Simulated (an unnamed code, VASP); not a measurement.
# SnS2 (Berndtite-2T): VASP beside the unnamed code

One calculation is typed for both programs; each brings its own data sets. How far apart do they land? The cell is taken from a series of runs on this material, whose earlier steps may have relaxed, scaled, displaced or heated it; both programs get it as it stands.

Main program and level: unnamed code; plane waves, with VASP 6.6.1 beside it; PBEsol.

### 1. The starting structure

The structure is trigonal, space group P-3m1 (No. 164). Conventional cell: a = 3.651 Å, b = 3.651 Å, c = 6.070 Å, α = 90.00°, β = 90.00°, γ = 120.00°. Nearest to Sn lie 6 S at 2.57 Å. Nearest to S lie 3 Sn at 2.57 Å. Farther neighbours and most contacts between anions are not listed.

### 2. The unnamed code: zone-centre phonons, PBEsol

The unnamed code runs on its default PAW (the set named soft_2) files.

Second derivatives magnify differences that forces hide, and they need a tight electronic threshold.

Input file input.yaml:

```yaml
crystal:
  lattice:
    - [3.6509775826, 0.0, 0.0]
    - [-1.8254887913, 3.1618393352, 0.0]
    - [0.0, 0.0, 6.0699048215]
  atoms:
    - { symbol: Sn, position: [0.0, 0.0, 0.0] }
    - { symbol: S, position: [0.3333333333, 0.6666666667, 0.2428275541] }
    - { symbol: S, position: [0.6666666667, 0.3333333333, 0.7571724459] }
kpoints:
  mp_grid: { grid: [9, 9, 4] }
hamiltonian:
  xc: pbesol
scf:
  occupations: { method: fixed }
output:
  eigenvalues: true
phonons:
  method: dfpt
basis:
  ecutwfc: 340
```

On the command line:

```bash
$ dft run input.yaml --threads 4 --pin off --max-ram 14336MiB --backend cpu --events-out ev --progress --plain --runs-dir out
```

Numbers of over 12 decimals in the logs are rounded to 6 here.

The log of the run:

```text
Warning: basis.ecutwfc = 340 eV is below the records' recommended 420 eV, and the density's cutoff is lower with it unless basis.ecutrho_ratio is high enough to keep the records' density cutoff: compare with a run at a higher cutoff
Engine: dft, aarch64-unknown-linux-gnu
Pseudopotentials: kind: paw
Pseudopotential: Sn, paw, valence charge 14, recommended cutoff 420 eV (normal), Sn.paw
Pseudopotential: S, paw, valence charge 6, recommended cutoff 420 eV (normal), S.paw
Functional definition: PBEsol
  exchange = pbesol_x
  correlation = pbesol_c
Crystal: 3 atoms, lattice volume = 70.070 Å³
Basis set: ecut = 340 eV, 1003 PW (Γ), exchange–correlation on 48×48×80 points (8 copies of the dense FFT grid, shifted against one another)
Bands: 17, of which v1, the nominal top of the filled ones, is band 13 counted from 1 (12 counted from 0)
Symmetry: 12 space group operations
k-points: 95 of 324 (irreducible under 2 space group operations, time reversal used)
Non-local potential: Sn, projectors of the file, l = 0: 2, l = 1: 2, l = 2: 2, l = 3: 2
Non-local potential: S, projectors of the file, l = 0: 2, l = 1: 2, l = 2: 2
PAW form: soft (Blöchl's): semilocal exchange-correlation on the pseudo side does not see the compensation charge
PAW frozen core: Sn, regenerated for the run's functional, and the local potential with it (the file was generated under x = pbe(κ = 0.804, μ = 0.219515), c = pbe(β = 0.066725))
PAW frozen core: S, regenerated for the run's functional, and the local potential with it (the file was generated under x = pbe(κ = 0.804, μ = 0.219515), c = pbe(β = 0.066725))
PAW one-centre angular grid: Sn, 590 points (default); XC on 64 Gauss nodes
PAW one-centre angular grid: S, 110 points (default); XC on 64 Gauss nodes
Initial density: superposition of atomic densities (neutral atoms: chi_scale 0, normalization atom), corrected by the library's trained network
Initial wavefunctions: pseudopotential atomic-orbital guess
Functional: x = pbesol(κ = 0.804, μ = 0.123457), c = pbesol(β = 0.046)
SCF iter   1: F=—  HF=-7720.825874 eV  |F-HF|=—  |Δ(HF+E_count)|=         —  Δρ=4.71e-3  dr2=2.43e-2  ethr=1.77e-3  ⟨swp⟩=5.0  Hψ=7579  notcnv=0  defer=180
preconditioner: auto → Resta (q_TF=auto, 2.313 Å⁻¹)  ε∞=3.0  [insulator: Δε(μ)=1.426 eV  Ē_g=15.960 eV  n_scr=22 (ndim 8)  ℏωp=22.6 eV  f_vac=0.032  ε∞_Penn≈3.0]
SCF iter   2: F=—  HF=-7720.818174 eV  |F-HF|=—  |Δ(HF+E_count)|=   7.70e-3  Δρ=1.75e-3  dr2=2.43e-3  ethr=9.34e-5  ⟨swp⟩=2.5  Hψ=2929  notcnv=0  defer=187
SCF iter   3: F=—  HF=-7720.817641 eV  |F-HF|=—  |Δ(HF+E_count)|=   5.33e-4  Δρ=4.67e-4  dr2=1.39e-4  ethr=9.33e-6  ⟨swp⟩=2.0  Hψ=3043  notcnv=0  defer=187
SCF iter   4: F=—  HF=-7720.817671 eV  |F-HF|=—  |Δ(HF+E_count)|=   3.02e-5  Δρ=1.79e-4  dr2=2.23e-5  ethr=5.33e-7  ⟨swp⟩=2.0  Hψ=2334  notcnv=0  defer=185
SCF iter   5: F=—  HF=-7720.817687 eV  |F-HF|=—  |Δ(HF+E_count)|=   1.56e-5  Δρ=2.75e-5  dr2=5.62e-7  ethr=8.58e-8  ⟨swp⟩=2.1  Hψ=2131  notcnv=0
SCF iter   6: F=—  HF=-7720.817687 eV  |F-HF|=—  |Δ(HF+E_count)|=   4.76e-7  Δρ=5.91e-6  dr2=2.58e-8  ethr=2.16e-9  ⟨swp⟩=2.0  Hψ=2741  notcnv=0
SCF iter   7: F=—  HF=-7720.817687 eV  |F-HF|=—  |Δ(HF+E_count)|=   8.77e-8  Δρ=1.16e-6  dr2=1.48e-9  ethr=9.93e-11  ⟨swp⟩=2.0  Hψ=2330  notcnv=0
SCF iter   8: F=-7720.817687 eV  HF=-7720.817687 eV  |F-HF|=3.46e-11  |Δ(HF+E_count)|=   3.22e-9  Δρ=3.71e-7  dr2=9.56e-11  ethr=1.00e-12  ⟨swp⟩=8.9  Hψ=10690  notcnv=0
SCF 1 converged in 8 iterations: F = -7720.817687 eV  dr2 = 9.56e-11
  greatest PAW one-centre occupation: 0.994 electrons in one spin orbital (limit 2), on the Sn atom at site 0 (counted from 0), in its partial waves of l = 2
DFPT response loops at Γ: preconditioner auto → Resta (q_TF=auto, 2.313 Å⁻¹)  ε∞=6.4 (no band partly filled); β = 1.00, the filter's whole step (`scf.mixing.beta` (0.50) is not read by the response loops at its default; to damp them type it under 1.00, their step now; it binds the ground state too); Broyden in place of MSR1
SCF converged after 8 iterations
Free energy (F): -7720.817687 eV
Harris-Foulkes:  -7720.817687 eV  (|F-HF|=3.46e-11)
Internal energy: -7720.817687 eV  (E = F + TS)
E sigma→0 (E₀):  -7720.817687 eV
Fermi energy:    5.921474 eV
--- Per-component energies (eV) ---
  E_band       = -130.851245
  E_kinetic    = 400.415524
  E_local      = -1683.842534  (includes V_loc(G=0)·N_el)
  E_nonlocal   = 29.141984
  E_hartree    = 883.433060
  E_xc         = -569.331032
  E_vxc        = -269.345105  (∫ρ·V_xc dr)
  E_paw        = -5239.533164  (= ΣΔE_a)
  E_vpaw       = -374.087349  (= ΣTr[D̂ρ^β])
  E_aug_tail   = 0.000009  (compensation charges beyond the density's cutoff)
  E_ewald      = -1541.510272
  E_core_change = 0.408738  (= ΣΔE_core)
  E_smearing   = -0.000000  (= −TS)
  E_closure    = -0.000000  (closes the sum)
  Σ components = -7720.817687   (vs F -7720.817687, Δ=0.00e0)
--- Band table (eV; the first three rows and the last of 95) ---
  k-point 0: bands = [... 9 lower, 5.3978, 5.7111, 5.7111, 5.8789, 7.8805, 9.5738, 11.3500, 11.3500]
  k-point 1: bands = [... 9 lower, 5.3641, 5.3641, 5.7623, 5.7623, 8.5125, 9.6023, 11.2533, 11.2533]
  k-point 2: bands = [... 9 lower, 5.3373, 5.3373, 5.8068, 5.8068, 8.9520, 9.6244, 11.1609, 11.1609]
  k-point 94: bands = [... 9 lower, 2.7823, 3.6987, 5.1929, 5.4836, 8.7328, 11.1979, 12.1104, 12.5625]
--- Phonons (Γ-DFPT): 4 representative perturbations + reference, on 95 of 324 k-points (Σ response iterations 12) ---
  k mesh reduced under 2 symmetry operations, with k and −k counted as one. Each operation leaves every solved perturbation unchanged. A smaller set is not used because it would not reduce the number of displacements times k-points to solve
  ASR residual: 7.354e-4 → 0.000e0 eV/Å²; symmetrization residual: 9.587e-6 eV/Å²
  ASR residual per site (eV/Å²): 7.35e-4 4.51e-5 4.51e-5
  Γ frequencies (cm⁻¹): 0.00 0.00 0.00 200.29 200.29 204.10 204.10 304.08 339.31
  non-analytic LO–TO correction: not included (Born effective charges unavailable; polar crystals: no LO–TO splitting at Γ)
```

The job ended after 7.5 s (4 threads of Arm Neoverse V2, shared host; peak memory 0.58 GiB).

The column dr2 measures how far the density is from self-consistency, as an energy; F and HF (Harris–Foulkes) agree once it is small.

### 3. VASP: zone-centre phonons, PBEsol

The same cell, functional and mesh now go to VASP, with its own data sets.

Lines of VASP's logs that name or quote its potential files are left out.

Input file INCAR:

```
SYSTEM = SnS2
PREC = Accurate
ENCUT = 500
EDIFF = 1E-08
NELM = 120
ISMEAR = 0
SIGMA = 0.01
LREAL = .FALSE.
ALGO = Normal
GGA = PS
NBANDS = 19
LORBIT = 11
LWAVE = .FALSE.
LCHARG = .FALSE.
ISIF = 2
IBRION = 8
LASPH = .TRUE.
GGA_COMPAT = .FALSE.
EFERMI = MIDGAP
KPAR = 2
```

Input file POSCAR:

```
SnS2
1.0
    3.6509775826      0.0000000000      0.0000000000
   -1.8254887913      3.1618393352      0.0000000000
    0.0000000000      0.0000000000      6.0699048215
Sn S
1 2
Direct
    0.0000000000      0.0000000000      0.0000000000
    0.3333333333      0.6666666667      0.2428275541
    0.6666666667      0.3333333333      0.7571724459
```

Input file KPOINTS:

```
Automatic mesh
0
Gamma
9 9 4
0 0 0
```

The projector-augmented-wave data sets are Sn_d and S (PBE family, release 64).

On the command line:

```bash
$ mpirun -np 2 vasp_std
```

The log of the run:

```text
[banner, memory and clock lines left out]
running    2 mpi-ranks, on    1 nodes
 distrk:  each k-point on    1 cores,    2 groups
 distr:  one band on    1 cores,    1 groups

 POSCAR found type information on POSCAR SnS
 POSCAR found :  2 types and       3 ions
|                                                                             |
|               ----> ADVICE to this user running VASP <----                  |
|                                                                             |
|     You enforced a specific xc type in the INCAR file but a different       |
|     [... a line on the potential file left out ...]
|     I HOPE YOU KNOW WHAT YOU ARE DOING!                                     |
|                                                                             |

 LDA part: xc-table for (Slater+PW92), standard interpolation
 POSCAR, INCAR and KPOINTS ok, starting setup
 FFT: planning ... GRIDC
 FFT: planning ... GRID_SOFT
 FFT: planning ... GRID
 WAVECAR not read
 entering main loop
       N       E                     dE             d eps       ncg     rms          rms(c)
DAV:   1     0.208190839142E+03    0.20819E+03   -0.12231E+04  1682   0.156E+03
DAV:   2     0.887425149618E+01   -0.19932E+03   -0.19249E+03  1812   0.404E+02
DAV:   3    -0.138825315391E+02   -0.22757E+02   -0.22405E+02  1980   0.120E+02
DAV:   4    -0.147075555789E+02   -0.82502E+00   -0.82350E+00  2046   0.240E+01
DAV:   5    -0.147303141235E+02   -0.22759E-01   -0.22756E-01  2373   0.400E+00    0.848E+00
DAV:   6    -0.143084837206E+02    0.42183E+00   -0.84874E-01  2489   0.109E+01    0.590E+00
DAV:   7    -0.142749971566E+02    0.33487E-01   -0.26508E-01  2202   0.368E+00    0.156E+00
DAV:   8    -0.142718713611E+02    0.31258E-02   -0.27628E-02  2201   0.169E+00    0.617E-01
DAV:   9    -0.142718838520E+02   -0.12491E-04   -0.21562E-03  1878   0.359E-01    0.145E-01
DAV:  10    -0.142718815801E+02    0.22718E-05   -0.29274E-04  2177   0.116E-01    0.726E-02
DAV:  11    -0.142719055146E+02   -0.23935E-04   -0.42425E-05  1838   0.395E-02    0.140E-02
DAV:  12    -0.142719067873E+02   -0.12727E-05   -0.22194E-06  2103   0.111E-02    0.117E-02
DAV:  13    -0.142719080215E+02   -0.12343E-05   -0.21102E-06  1805   0.957E-03    0.271E-03
DAV:  14    -0.142719080257E+02   -0.41368E-08   -0.99860E-08  2104   0.202E-03
   1 F= -.14271908E+02 E0= -.14271908E+02  d E =0.000000E+00
 Linear response reoptimize wavefunctions to high precision
DAV:   1    -0.142719080341E+02   -0.83892E-08   -0.23282E-08  1922   0.101E-03
DAV:   2    -0.142719080343E+02   -0.27057E-09   -0.25573E-09  1694   0.281E-04
DAV:   3    -0.142719080343E+02    0.47748E-10   -0.58293E-11  1090   0.577E-05
 Linear response DOF=           4
 Linear response progress:
  Degree of freedom:   1/  4
       N       E                     dE             d eps       ncg     rms          rms(c)
RMM:   1    -0.207928701536E+00   -0.20793E+00    0.98836E-01  4310   0.142E+01
RMM:   2    -0.213276788714E+00   -0.53481E-02   -0.14885E-02  6511   0.972E-01    0.974E-02
RMM:   3    -0.213147379769E+00    0.12941E-03   -0.11412E-03  7084   0.244E-01    0.555E-02
RMM:   4    -0.212816355181E+00    0.33102E-03   -0.92822E-05  7267   0.774E-02    0.188E-02
RMM:   5    -0.212735507116E+00    0.80848E-04   -0.11331E-05  7384   0.254E-02    0.624E-03
RMM:   6    -0.212740370111E+00   -0.48630E-05   -0.11847E-06  7664   0.898E-03    0.192E-03
RMM:   7    -0.212746234970E+00   -0.58649E-05   -0.61449E-07  7679   0.315E-03    0.824E-04
RMM:   8    -0.212750019499E+00   -0.37845E-05    0.34350E-08  7657   0.138E-03    0.130E-04
RMM:   9    -0.212749123629E+00    0.89587E-06    0.75038E-08  7898   0.554E-04    0.640E-05
RMM:  10    -0.212749162251E+00   -0.38622E-07    0.61923E-08  7635   0.268E-04    0.107E-05
RMM:  11    -0.212749024096E+00    0.13816E-06    0.29192E-08  8177   0.133E-04    0.110E-05
RMM:  12    -0.212748947852E+00    0.76244E-07    0.19132E-08  7767   0.698E-05    0.594E-06
RMM:  13    -0.212748960915E+00   -0.13062E-07    0.68949E-09  8028   0.410E-05    0.322E-06
RMM:  14    -0.212748918630E+00    0.42284E-07    0.37231E-09  7483   0.260E-05    0.205E-06
RMM:  15    -0.212748942086E+00   -0.23456E-07    0.58128E-10  6651   0.177E-05    0.250E-06
RMM:  16    -0.212748938798E+00    0.32883E-08    0.69094E-10  4896   0.125E-05    0.239E-06
 first order change of Fermi-energy   0.26213E-04
 force on displaced ion       1 direction 1 :  -6.298   0.000   0.000
 Linear response progress:
  Degree of freedom:   2/  4
       N       E                     dE             d eps       ncg     rms          rms(c)
RMM:   1    -0.224918332196E+00   -0.22492E+00    0.10753E+00  2007   0.148E+01
RMM:   2    -0.228932341626E+00   -0.40140E-02   -0.16036E-02  2970   0.955E-01    0.206E-01
RMM:   3    -0.227848465759E+00    0.10839E-02   -0.11574E-03  3192   0.275E-01    0.118E-01
RMM:   4    -0.227047350795E+00    0.80111E-03   -0.28358E-04  3216   0.110E-01    0.406E-02
RMM:   5    -0.226700679231E+00    0.34667E-03   -0.13889E-04  3243   0.579E-02    0.130E-02
RMM:   6    -0.226663468850E+00    0.37210E-04   -0.40606E-05  3387   0.210E-02    0.629E-03
RMM:   7    -0.226713744373E+00   -0.50276E-04   -0.14347E-05  3193   0.927E-03    0.929E-04
RMM:   8    -0.226706060840E+00    0.76835E-05   -0.79492E-06  3264   0.352E-03    0.624E-04
RMM:   9    -0.226712236866E+00   -0.61760E-05   -0.26171E-06  3241   0.135E-03    0.103E-04
RMM:  10    -0.226711478206E+00    0.75866E-06   -0.16418E-06  3580   0.512E-04    0.529E-05
RMM:  11    -0.226712206151E+00   -0.72795E-06   -0.18183E-06  3370   0.215E-04    0.124E-05
RMM:  12    -0.226712065829E+00    0.14032E-06   -0.12730E-06  3579   0.909E-05    0.120E-05
RMM:  13    -0.226711955830E+00    0.11000E-06    0.16404E-07  3629   0.424E-05    0.333E-06
RMM:  14    -0.226711965721E+00   -0.98913E-08    0.21867E-07  3398   0.227E-05    0.233E-06
RMM:  15    -0.226711988102E+00   -0.22381E-07    0.12571E-07  3538   0.162E-05    0.388E-07
RMM:  16    -0.226711958976E+00    0.29126E-07    0.43062E-07  2866   0.123E-05    0.279E-07
RMM:  17    -0.226711981651E+00   -0.22674E-07    0.21956E-07  2079   0.111E-05    0.144E-07
RMM:  18    -0.226711956905E+00    0.24746E-07    0.51809E-07  1872   0.107E-05    0.613E-08
 first order change of Fermi-energy   0.68414E-04
 force on displaced ion       1 direction 3 :  -0.000   0.000 -17.705
 Linear response progress:
  Degree of freedom:   3/  4
       N       E                     dE             d eps       ncg     rms          rms(c)
RMM:   1    -0.102358422957E+00   -0.10236E+00    0.16210E-02 14293   0.188E+00
RMM:   2    -0.101845345122E+00    0.51308E-03   -0.23650E-03 10802   0.361E-01    0.124E-01
RMM:   3    -0.102246252743E+00   -0.40091E-03   -0.39963E-04 12011   0.113E-01    0.551E-02
RMM:   4    -0.102609322653E+00   -0.36307E-03   -0.84589E-05 12044   0.568E-02    0.130E-02
RMM:   5    -0.102637112352E+00   -0.27790E-04   -0.68440E-06 12469   0.169E-02    0.675E-03
RMM:   6    -0.102621040467E+00    0.16072E-04   -0.11626E-07 12563   0.478E-03    0.335E-03
RMM:   7    -0.102629828402E+00   -0.87879E-05    0.94620E-08 12425   0.173E-03    0.643E-04
RMM:   8    -0.102628493624E+00    0.13348E-05    0.52660E-07 13436   0.593E-04    0.167E-04
RMM:   9    -0.102627868782E+00    0.62484E-06    0.34500E-07 12708   0.225E-04    0.597E-05
RMM:  10    -0.102628138194E+00   -0.26941E-06    0.23142E-07 13166   0.913E-05    0.105E-05
RMM:  11    -0.102628180323E+00   -0.42130E-07    0.41112E-07 13595   0.386E-05    0.915E-06
RMM:  12    -0.102628156226E+00    0.24097E-07    0.18351E-07 12697   0.219E-05    0.203E-06
RMM:  13    -0.102628156282E+00   -0.55674E-10    0.93000E-08 10990   0.174E-05    0.572E-07
 first order change of Fermi-energy  -0.39114E-04
 force on displaced ion       2 direction 1 :  -3.906  -0.001  -0.000
 Linear response progress:
  Degree of freedom:   4/  4
       N       E                     dE             d eps       ncg     rms          rms(c)
RMM:   1    -0.126014703207E+00   -0.12601E+00    0.57781E-03  3707   0.199E+00
RMM:   2    -0.123134645182E+00    0.28801E-02   -0.28375E-03  2975   0.323E-01    0.178E-01
RMM:   3    -0.123017766301E+00    0.11688E-03   -0.40206E-04  3177   0.106E-01    0.734E-02
RMM:   4    -0.123046092177E+00   -0.28326E-04   -0.61054E-05  3252   0.504E-02    0.315E-02
RMM:   5    -0.123087476709E+00   -0.41385E-04   -0.20962E-05  3162   0.259E-02    0.879E-03
RMM:   6    -0.123083124011E+00    0.43527E-05   -0.98066E-07  3271   0.795E-03    0.282E-03
RMM:   7    -0.123084183765E+00   -0.10598E-05    0.35576E-07  3186   0.214E-03    0.107E-03
RMM:   8    -0.123086928204E+00   -0.27444E-05    0.74356E-08  3108   0.872E-04    0.259E-04
RMM:   9    -0.123087167641E+00   -0.23944E-06    0.43967E-07  3245   0.374E-04    0.101E-04
RMM:  10    -0.123086822636E+00    0.34501E-06    0.64399E-07  3312   0.151E-04    0.162E-05
RMM:  11    -0.123086853492E+00   -0.30857E-07   -0.40618E-07  3399   0.579E-05    0.130E-05
RMM:  12    -0.123086876961E+00   -0.23468E-07    0.55253E-08  3426   0.273E-05    0.300E-06
RMM:  13    -0.123086883082E+00   -0.61215E-08    0.10503E-07  3411   0.179E-05    0.150E-06
RMM:  14    -0.123086884177E+00   -0.10946E-08    0.12741E-07  3042   0.141E-05    0.237E-07
RMM:  15    -0.123086883732E+00    0.44507E-09    0.11392E-07  2296   0.127E-05    0.845E-08
 first order change of Fermi-energy  -0.38471E+00
 force on displaced ion       2 direction 3 :   0.000   0.000  -9.876
 Linear response finished
```

Hardware: 2 MPI ranks of Intel Xeon Platinum 8375C at 2.90GHz (Ice Lake), shared host.

(Part 1 of 2 ends here.)

[Lines on the potential files, build, host, timing and source positions are cut from VASP's logs without a mark.]

[Logs are printed without paths, hosts, clocks, repeated set-up lines and the standing remarks that a program may print on its own settings, such as how far it seeks lower states.]

[Hosts, paths, dates, database ids (printed as entryN), source tags and the programs' standing remarks are cut or masked in the printed files.]

[VASP runs that did not converge can be left out without a line of their own.]
